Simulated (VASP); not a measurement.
# KRb2VF6 (Fm-3m) in VASP: single point with r2SCAN

Aim: the single point of KRb2VF6 with r2SCAN.

Everything below comes from runs of VASP 6.6.1. Logs are shortened: lines on timing, memory, paths and dates and some standing lists are left out, and cuts for length are marked.

**1. The cell of the first run**

It takes space group Fm-3m (No. 225, cubic). Conventional cell: a = 8.844 Å, b = 8.844 Å, c = 8.844 Å, α = 90.00°, β = 90.00°, γ = 90.00°. Within 4.1 Å of Rb (site symmetry -43m) lie 12 F at 3.14 Å and 4 K at 3.83 Å and 4 V at 3.83 Å. Within 3.3 Å of K (site symmetry m-3m) lie 6 F at 2.49 Å. F (site symmetry 4mm) has 1 V at 1.93 Å and 1 K at 2.49 Å within 2.6 Å. Within 2.6 Å of V (site symmetry m-3m) lie 6 F at 1.93 Å.

**2. Single point, r2SCAN**

Contents of POSCAR:

```
KRb2VF6
1.0
    0.0000000000      4.4219204819      4.4219204819
    4.4219204819      0.0000000000      4.4219204819
    4.4219204819      4.4219204819      0.0000000000
Rb K F V
2 1 6 1
Direct
    0.2500000000      0.2500000000      0.2500000000
    0.7500000000      0.7500000000      0.7500000000
    0.5000000000      0.5000000000      0.5000000000
    0.7816959168      0.2183040832      0.2183040832
    0.2183040832      0.7816959168      0.2183040832
    0.2183040832      0.7816959168      0.7816959168
    0.7816959168      0.2183040832      0.7816959168
    0.2183040832      0.2183040832      0.7816959168
    0.7816959168      0.7816959168      0.2183040832
    0.0000000000      0.0000000000      0.0000000000
```

Contents of INCAR.step1:

```
SYSTEM = KRb2VF6
ALGO = Normal
EDIFF = 1E-4
ENCUT = 520
GGA = PE
ISMEAR = 0
LASPH = .TRUE.
LCHARG = .FALSE.
LREAL = .FALSE.
LWAVE = .TRUE.
NBANDS = 52
NELM = 80
PREC = Accurate
SIGMA = 0.0368
```

Contents of INCAR.step2:

```
SYSTEM = KRb2VF6
ALGO = Normal
EDIFF = 1E-6
ENCUT = 520
ISIF = 2
ISMEAR = 0
ISTART = 1
LASPH = .TRUE.
LCHARG = .FALSE.
LMIXTAU = .TRUE.
LREAL = .FALSE.
LWAVE = .FALSE.
METAGGA = R2SCAN
NBANDS = 52
NELM = 80
PREC = Accurate
SIGMA = 0.0368
```

Contents of KPOINTS:

```
k-points
0
G
  7 7 7
  0 0 0
```

Potentials or basis: VASP PAW PBE potentials, release 64 (Rb_sv, K_sv, F, V_sv).

Started as:

```console
$ cat potpaw_PBE.64/Rb_sv/POTCAR potpaw_PBE.64/K_sv/POTCAR potpaw_PBE.64/F/POTCAR potpaw_PBE.64/V_sv/POTCAR > POTCAR
$ cp INCAR.step1 INCAR
$ mpirun -np 1 vasp_std > vasp.out
$ cp INCAR.step2 INCAR
$ mpirun -np 1 vasp_std > vasp.out
```

OUTCAR:

```text
SYSTEM = KRb2VF6
   EDIFF = 1E-6
   ENCUT = 520
   ISIF = 2
   ISMEAR = 0
   ISTART = 1
   LASPH = .TRUE.
   LREAL = .FALSE.
   METAGGA = R2SCAN
   NELM = 80
   PREC = Accurate

 ion  position               nearest neighbor table
   1  0.250  0.250  0.250-   4 3.14   7 3.14   9 3.14   5 3.14   6 3.14   9 3.14   6 3.14   7 3.14
                             8 3.14   4 3.14   5 3.14   8 3.14   3 3.83  10 3.83  10 3.83  10 3.83
   2  0.750  0.750  0.750-   6 3.14   7 3.14   9 3.14   4 3.14   5 3.14   9 3.14   4 3.14   7 3.14
                             8 3.14   5 3.14   6 3.14   8 3.14  10 3.83   3 3.83   3 3.83  10 3.83
   3  0.500  0.500  0.500-   4 2.49   5 2.49   6 2.49   7 2.49   8 2.49   9 2.49   1 3.83   2 3.83
                             1 3.83   1 3.83   1 3.83   2 3.83   2 3.83   2 3.83
   4  0.782  0.218  0.218-  10 1.93   3 2.49   1 3.14   2 3.14   2 3.14   1 3.14
   5  0.218  0.782  0.218-  10 1.93   3 2.49   1 3.14   2 3.14   2 3.14   1 3.14
   6  0.218  0.782  0.782-  10 1.93   3 2.49   2 3.14   2 3.14   1 3.14   1 3.14
   7  0.782  0.218  0.782-  10 1.93   3 2.49   2 3.14   2 3.14   1 3.14   1 3.14
   8  0.218  0.218  0.782-  10 1.93   3 2.49   1 3.14   2 3.14   2 3.14   1 3.14
   9  0.782  0.782  0.218-  10 1.93   3 2.49   2 3.14   2 3.14   1 3.14   1 3.14
  10  0.000  0.000  0.000-   4 1.93   5 1.93   6 1.93   7 1.93   8 1.93   9 1.93   1 3.83   2 3.83
                             2 3.83   2 3.83   2 3.83   1 3.83   1 3.83   1 3.83

  LATTYP: Found a face centered cubic cell.
 ALAT       =     8.8438409638

  Lattice vectors:

 A1 = (   0.0000000000,   4.4219204819,   4.4219204819)
 A2 = (   4.4219204819,   0.0000000000,   4.4219204819)
 A3 = (   4.4219204819,   4.4219204819,   0.0000000000)

Analysis of symmetry for initial positions (statically):
=====================================================================
 Subroutine PRICEL returns:
 Original cell was already a primitive cell.

 Routine SETGRP: Setting up the symmetry group for a
 face centered cubic supercell.

 Subroutine GETGRP returns: Found 48 space group operations
 (whereof 48 operations were pure point group operations)
 out of a pool of 48 trial point group operations.

The static configuration has the point symmetry O_h .

Analysis of symmetry for dynamics (positions and initial velocities):
=====================================================================
 Subroutine PRICEL returns:
 Original cell was already a primitive cell.

 Routine SETGRP: Setting up the symmetry group for a
 face centered cubic supercell.

 Subroutine GETGRP returns: Found 48 space group operations
 (whereof 48 operations were pure point group operations)
 out of a pool of 48 trial point group operations.

The dynamic configuration has the point symmetry O_h .

 Subroutine INISYM returns: Found 48 space group operations
 (whereof 48 operations are pure point group operations),
 and found     1 'primitive' translations

----------------------------------------------------------------------------------------

                                     Primitive cell

  volume of cell :     172.9270

  direct lattice vectors                    reciprocal lattice vectors
     0.000000000  4.421920482  4.421920482    -0.113073042  0.113073042  0.113073042
     4.421920482  0.000000000  4.421920482     0.113073042 -0.113073042  0.113073042
     4.421920482  4.421920482  0.000000000     0.113073042  0.113073042 -0.113073042

  length of vectors
     6.253539917  6.253539917  6.253539917     0.195848254  0.195848254  0.195848254

  position of ions in fractional coordinates (direct lattice)
     0.250000000  0.250000000  0.250000000
     0.750000000  0.750000000  0.750000000
     0.500000000  0.500000000  0.500000000
     0.781695917  0.218304083  0.218304083
     0.218304083  0.781695917  0.218304083
     0.218304083  0.781695917  0.781695917
     0.781695917  0.218304083  0.781695917
     0.218304083  0.218304083  0.781695917
     0.781695917  0.781695917  0.218304083
     0.000000000  0.000000000  0.000000000

  ion indices of the primitive-cell ions
   primitive index   ion index
                 1           1
                 2           2
                 3           3
                 4           4
                 5           5
                 6           6
                 7           7
                 8           8
                 9           9
                10          10

----------------------------------------------------------------------------------------

 KPOINTS: k-points

Automatic generation of k-mesh.
 Grid dimensions read from file:
 generate k-points for:    7    7    7

 Generating k-lattice:

  Cartesian coordinates                     Fractional coordinates (reciprocal lattice)
    -0.016153292  0.016153292  0.016153292     0.142857143  0.000000000  0.000000000
     0.016153292 -0.016153292  0.016153292     0.000000000  0.142857143  0.000000000
     0.016153292  0.016153292 -0.016153292     0.000000000  0.000000000  0.142857143

  Length of vectors
     0.027978322  0.027978322  0.027978322

  Shift w.r.t. Gamma in fractional coordinates (k-lattice)
     0.000000000  0.000000000  0.000000000

 Subroutine IBZKPT returns following result:
 ===========================================

 Found     20 irreducible k-points:

 Following reciprocal coordinates:
            Coordinates               Weight
  0.000000  0.000000  0.000000      1.000000
  0.142857  0.000000  0.000000      8.000000
  0.285714  0.000000  0.000000      8.000000
  0.428571  0.000000  0.000000      8.000000
  0.142857  0.142857  0.000000      6.000000
  0.285714  0.142857  0.000000     24.000000
[... 12 lines left out ...]
 -0.428571  0.428571  0.142857     24.000000
 -0.285714  0.428571  0.142857     24.000000
   k-points           NKPTS =     20   k-points in BZ     NKDIM =     20   number of bands    NBANDS=     52
   number of dos      NEDOS =    301   number of ions     NIONS =     10
   total plane-waves  NPLWV = 110592
   dimension x,y,z NGX =    48 NGY =   48 NGZ =   48
   dimension x,y,z NGXF=    96 NGYF=   96 NGZF=   96
   ions per type =               2   1   6   1
   NGX,Y,Z   is equivalent  to a cutoff of  12.76, 12.76, 12.76 a.u.
   NGXF,Y,Z  is equivalent  to a cutoff of  25.52, 25.52, 25.52 a.u.
 SYSTEM =  KRb2VF6
   PREC   = accura    normal or accurate (medium, high low for compatibility)
   ISTART =      1    job   : 0-new  1-cont  2-samecut
   ICHARG =      0    charge: 1-file 2-atom 10-const
   ISPIN  =      1    spin polarized calculation?
   LNONCOLLINEAR =      F non collinear calculations
   LSORBIT =      F    spin-orbit coupling
   LASPH  =      T    aspherical Exc in radial PAW
   ENCUT  =  520.0 eV  38.22 Ry    6.18 a.u.  11.63 11.63 11.63*2*pi/ulx,y,z
   NELM   =     80;   NELMIN=  2; NELMDL=  0     # of ELM steps
   EDIFF  = 0.1E-05   stopping-criterion for ELM
   LREAL  =      F    real-space projection
   EDIFFG = 0.1E-04   stopping-criterion for IOM
   NSW    =      0    number of steps for IOM
   IBRION =     -1    ionic relax: 0-MD 1-quasi-New 2-CG
   NFREE  =      0    steps in history (QN), initial steepest desc. (CG)
   ISIF   =      2    stress and relaxation
   ISYM   =      2    0-nonsym 1-usesym 2-fastsym
   POTIM  = 0.5000    time-step for ionic-motion
   TEBEG  =    0.0;   TEEND  =   0.0 temperature during run
   PSTRESS=    0.0 pullay stress
   NELECT =      82.0000    total number of electrons
   NUPDOWN=      -1.0000    fix difference up-down
   EMIN   =  10.00;   EMAX   =-10.00  energy-range for DOS
   EFERMI =   0.00;   METHOD = LEGACY
   ISMEAR =     0;   SIGMA  =   0.04  broadening in eV -4-tet -1-fermi 0-gaus
   EFERMI_NEDOS =   21; number of points for ismear=-14 and -15
   IALGO  =     38    algorithm
   IMIX   =      4    mixing-type and parameters
     AMIX     =   0.40;   BMIX     =  1.00
     AMIX_MAG =   1.60;   BMIX_MAG =  1.00
  volume/ion in A,a.u.               =      17.29       116.70
  Fermi-wavevector in a.u.,A,eV,Ry     =   1.276611  2.412445 22.173893  1.629735
  Thomas-Fermi vector in A             =   2.409257
   LORBIT       =      0    0 simple, 1 ext, 2 COOP (PROOUT), +10 PAW based schemes
   METAGGA = R2SCAN    functional components
   LHFCALC =     F    Hartree Fock is set to
   AEXX    =    0.0000 exact exchange contribution
   IVDW    =     0    specifies the selected vdW correction
   LEPSILON=     F    determine dielectric tensor
   LRPA    =     F    only Hartree local field effects (RPA)
 non-spin polarized calculation
 Gauss-broadening in eV      SIGMA  =   0.04
  energy-cutoff  :      520.00
  volume of cell :      172.93
 maximum number of plane-waves:      4672
   NGX = 23   NGY = 23   NGZ = 23

 number of electron      81.9999985 magnetization

 Free energy of the ion-electron system (eV)
  ---------------------------------------------------
  ext. energy  EPLUGINS =         0.00000000
  ---------------------------------------------------
  free energy    TOTEN  =       -96.70527314 eV

  energy without entropy =      -96.66844415  energy(sigma->0) =      -96.68685865

 E-fermi :   3.1036     XC(G=0):  -9.3613

 val. band max:        3.0982200252   @ k =   0.4286   0.1429   0.0000
 cond. band min:       3.1037039802   @ k =  -0.1429   0.1429   0.0000
 fundamental gap:      0.0054839550
 Fermi energy:         3.1035536303

 k-point     1 :       0.0000    0.0000    0.0000
  band No.  band energies     occupation
      1     -65.3799      2.00000
      2     -38.1763      2.00000
      3     -38.1763      2.00000
      4     -38.1762      2.00000
      5     -28.9929      2.00000
      6     -26.3142      2.00000
[... 44 lines left out ...]
     51       8.0204      0.00000
     52       8.7809      0.00000
[... 1043 lines left out ...]
     51       8.5877      0.00000
     52       8.7618      0.00000

------------------------ aborting loop because EDIFF is reached ----------------------------------------

  FORCE on cell =-STRESS in cart. coord.  units (eV):
  Direction    XX          YY          ZZ          XY          YZ          ZX
  --------------------------------------------------------------------------------------
  -------------------------------------------------------------------------------------
  Total        0.2969666      0.2969666      0.2969666      0.0000000      0.0000000     -0.0000000
  in kB        2.7514110      2.7514110      2.7514110      0.0000000      0.0000000     -0.0000000
  external PRESSURE =       2.7514110 kB  Pullay stress =       0.0000000 kB

 VOLUME and BASIS-vectors are now :
 -----------------------------------------------------------------------------
  energy-cutoff  :      520.00
  volume of cell :      172.93
      direct lattice vectors                 reciprocal lattice vectors
     0.000000000  4.421920482  4.421920482    -0.113073042  0.113073042  0.113073042
     4.421920482  0.000000000  4.421920482     0.113073042 -0.113073042  0.113073042
     4.421920482  4.421920482  0.000000000     0.113073042  0.113073042 -0.113073042

 POSITION                                       TOTAL-FORCE (eV/Angst)
 -----------------------------------------------------------------------------------
      2.21096      2.21096      2.21096        -0.000000     -0.000000     -0.000000
      6.63288      6.63288      6.63288        -0.000000     -0.000000     -0.000000
      4.42192      4.42192      4.42192        -0.000000     -0.000000     -0.000000
      1.93065      4.42192      4.42192         0.085683     -0.000000     -0.000000
      4.42192      1.93065      4.42192        -0.000000      0.085683     -0.000000
      6.91319      4.42192      4.42192        -0.085683     -0.000000     -0.000000
      4.42192      6.91319      4.42192        -0.000000     -0.085683     -0.000000
      4.42192      4.42192      1.93065        -0.000000     -0.000000      0.085683
      4.42192      4.42192      6.91319        -0.000000     -0.000000     -0.085683
      0.00000      0.00000      0.00000        -0.000000     -0.000000     -0.000000
 -----------------------------------------------------------------------------------
    total drift:                                0.000000      0.000000      0.000000

  FREE ENERGIE OF THE ION-ELECTRON SYSTEM (eV)
  ---------------------------------------------------
  free  energy   TOTEN  =       -96.7052731449 eV

  energy  without entropy=      -96.6684441536  energy(sigma->0) =      -96.68685865
```

Wall time 5.8 min (1 thread of Intel Xeon 6975P-C (Granite Rapids), shared host); peak memory 0.47 GiB.

Results:

```
Free energy            : -96.7053 eV
Pressure               : 0.3 GPa
Largest force          : 0.086 eV/Å
Band gap on the k mesh : zero (bands 41 and 42 overlap by 0.05 eV)
```

Forces in eV/Å, atoms in the order of the input:
```
Rb   0.000  0.000  0.000
Rb   0.000  0.000  0.000
K    0.000  0.000  0.000
F    0.086  0.000  0.000
F    0.000  0.086  0.000
F   -0.086  0.000  0.000
F    0.000 -0.086  0.000
F    0.000  0.000  0.086
F    0.000  0.000 -0.086
V    0.000  0.000  0.000
```

Levels at points of the mesh, in eV from the Fermi level:
```tsv
k point	band 39	band 40	band 41	band 42	band 43	band 44
(0.00, 0.00, 0.00)	-5.98	-5.98	-0.04	-0.04	-0.04	1.71
```

Caveat: the PAW data sets were made with another functional, which shifts forces and pressure a little; the run has no spin polarisation; semilocal functionals often make such compounds metallic where correlation or magnetic order opens a gap, which also shifts bond lengths. With open d or f shells a metallic result of r2SCAN can be an artefact of self-interaction; +U or a hybrid may open a gap.
